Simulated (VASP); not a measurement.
Write the native input for VASP 6.6.1 that does the following.

```
Task                   : electric field gradients
Functional             : PBEsol
Potentials or basis    : VASP PAW PBE potentials, release 64 (Lu, Tl_d)
Cutoff                 : 520 eV
k mesh                 : 7 × 7 × 7
Occupations            : fermi-dirac, width 0.08 eV
Spin                   : no spin polarisation
Dipole correction      : no
Further INCAR settings : ALGO = Normal; EDIFF = 1e-08; NBANDS = 40
```

The structure of LuTl3 lies in POSCAR:

```
LuTl3
1.0
    4.5580141638      0.0000000000      0.0000000000
    0.0000000000      4.5580141638      0.0000000000
    0.0000000000      0.0000000000      4.5580141638
Lu Tl
1 3
Direct
    0.0000000000      0.0000000000      0.0000000000
    0.0000000000      0.5000000000      0.5000000000
    0.5000000000      0.0000000000      0.5000000000
    0.5000000000      0.5000000000      0.0000000000
```

The cell isn't the ideal one: volume scaled by 0.94, PAW files.

These files were run (other wordings do the same):

INCAR

```
ALGO = Normal
EDIFF = 1E-8
ENCUT = 520
GGA = PS
ISIF = 2
ISMEAR = -1
LASPH = True
LCHARG = False
LEFG = True
LREAL = False
LWAVE = False
NBANDS = 40
NELM = 100
PREC = Accurate
SIGMA = 0.08
```

KPOINTS

```
k-points
0
Gamma
  7 7 7
```

Potentials or basis: VASP PAW PBE potentials, release 64 (Lu, Tl_d).

Run with:

```console
$ cat potpaw_PBE.64/Lu/POTCAR potpaw_PBE.64/Tl_d/POTCAR > POTCAR
$ mpirun -np 1 vasp_std > vasp.out
```

Results of the run:

The pressure is 3.7 GPa and the band gap on the k mesh is none (metal or under the smearing width).

Caveat: the PAW data sets were made with another functional, which shifts forces and pressure a little.

Run time: 50 s on 1 thread of Intel(R) Xeon(R) 6975P-C (Granite Rapids) (shared host), peak memory 0.24 GiB.
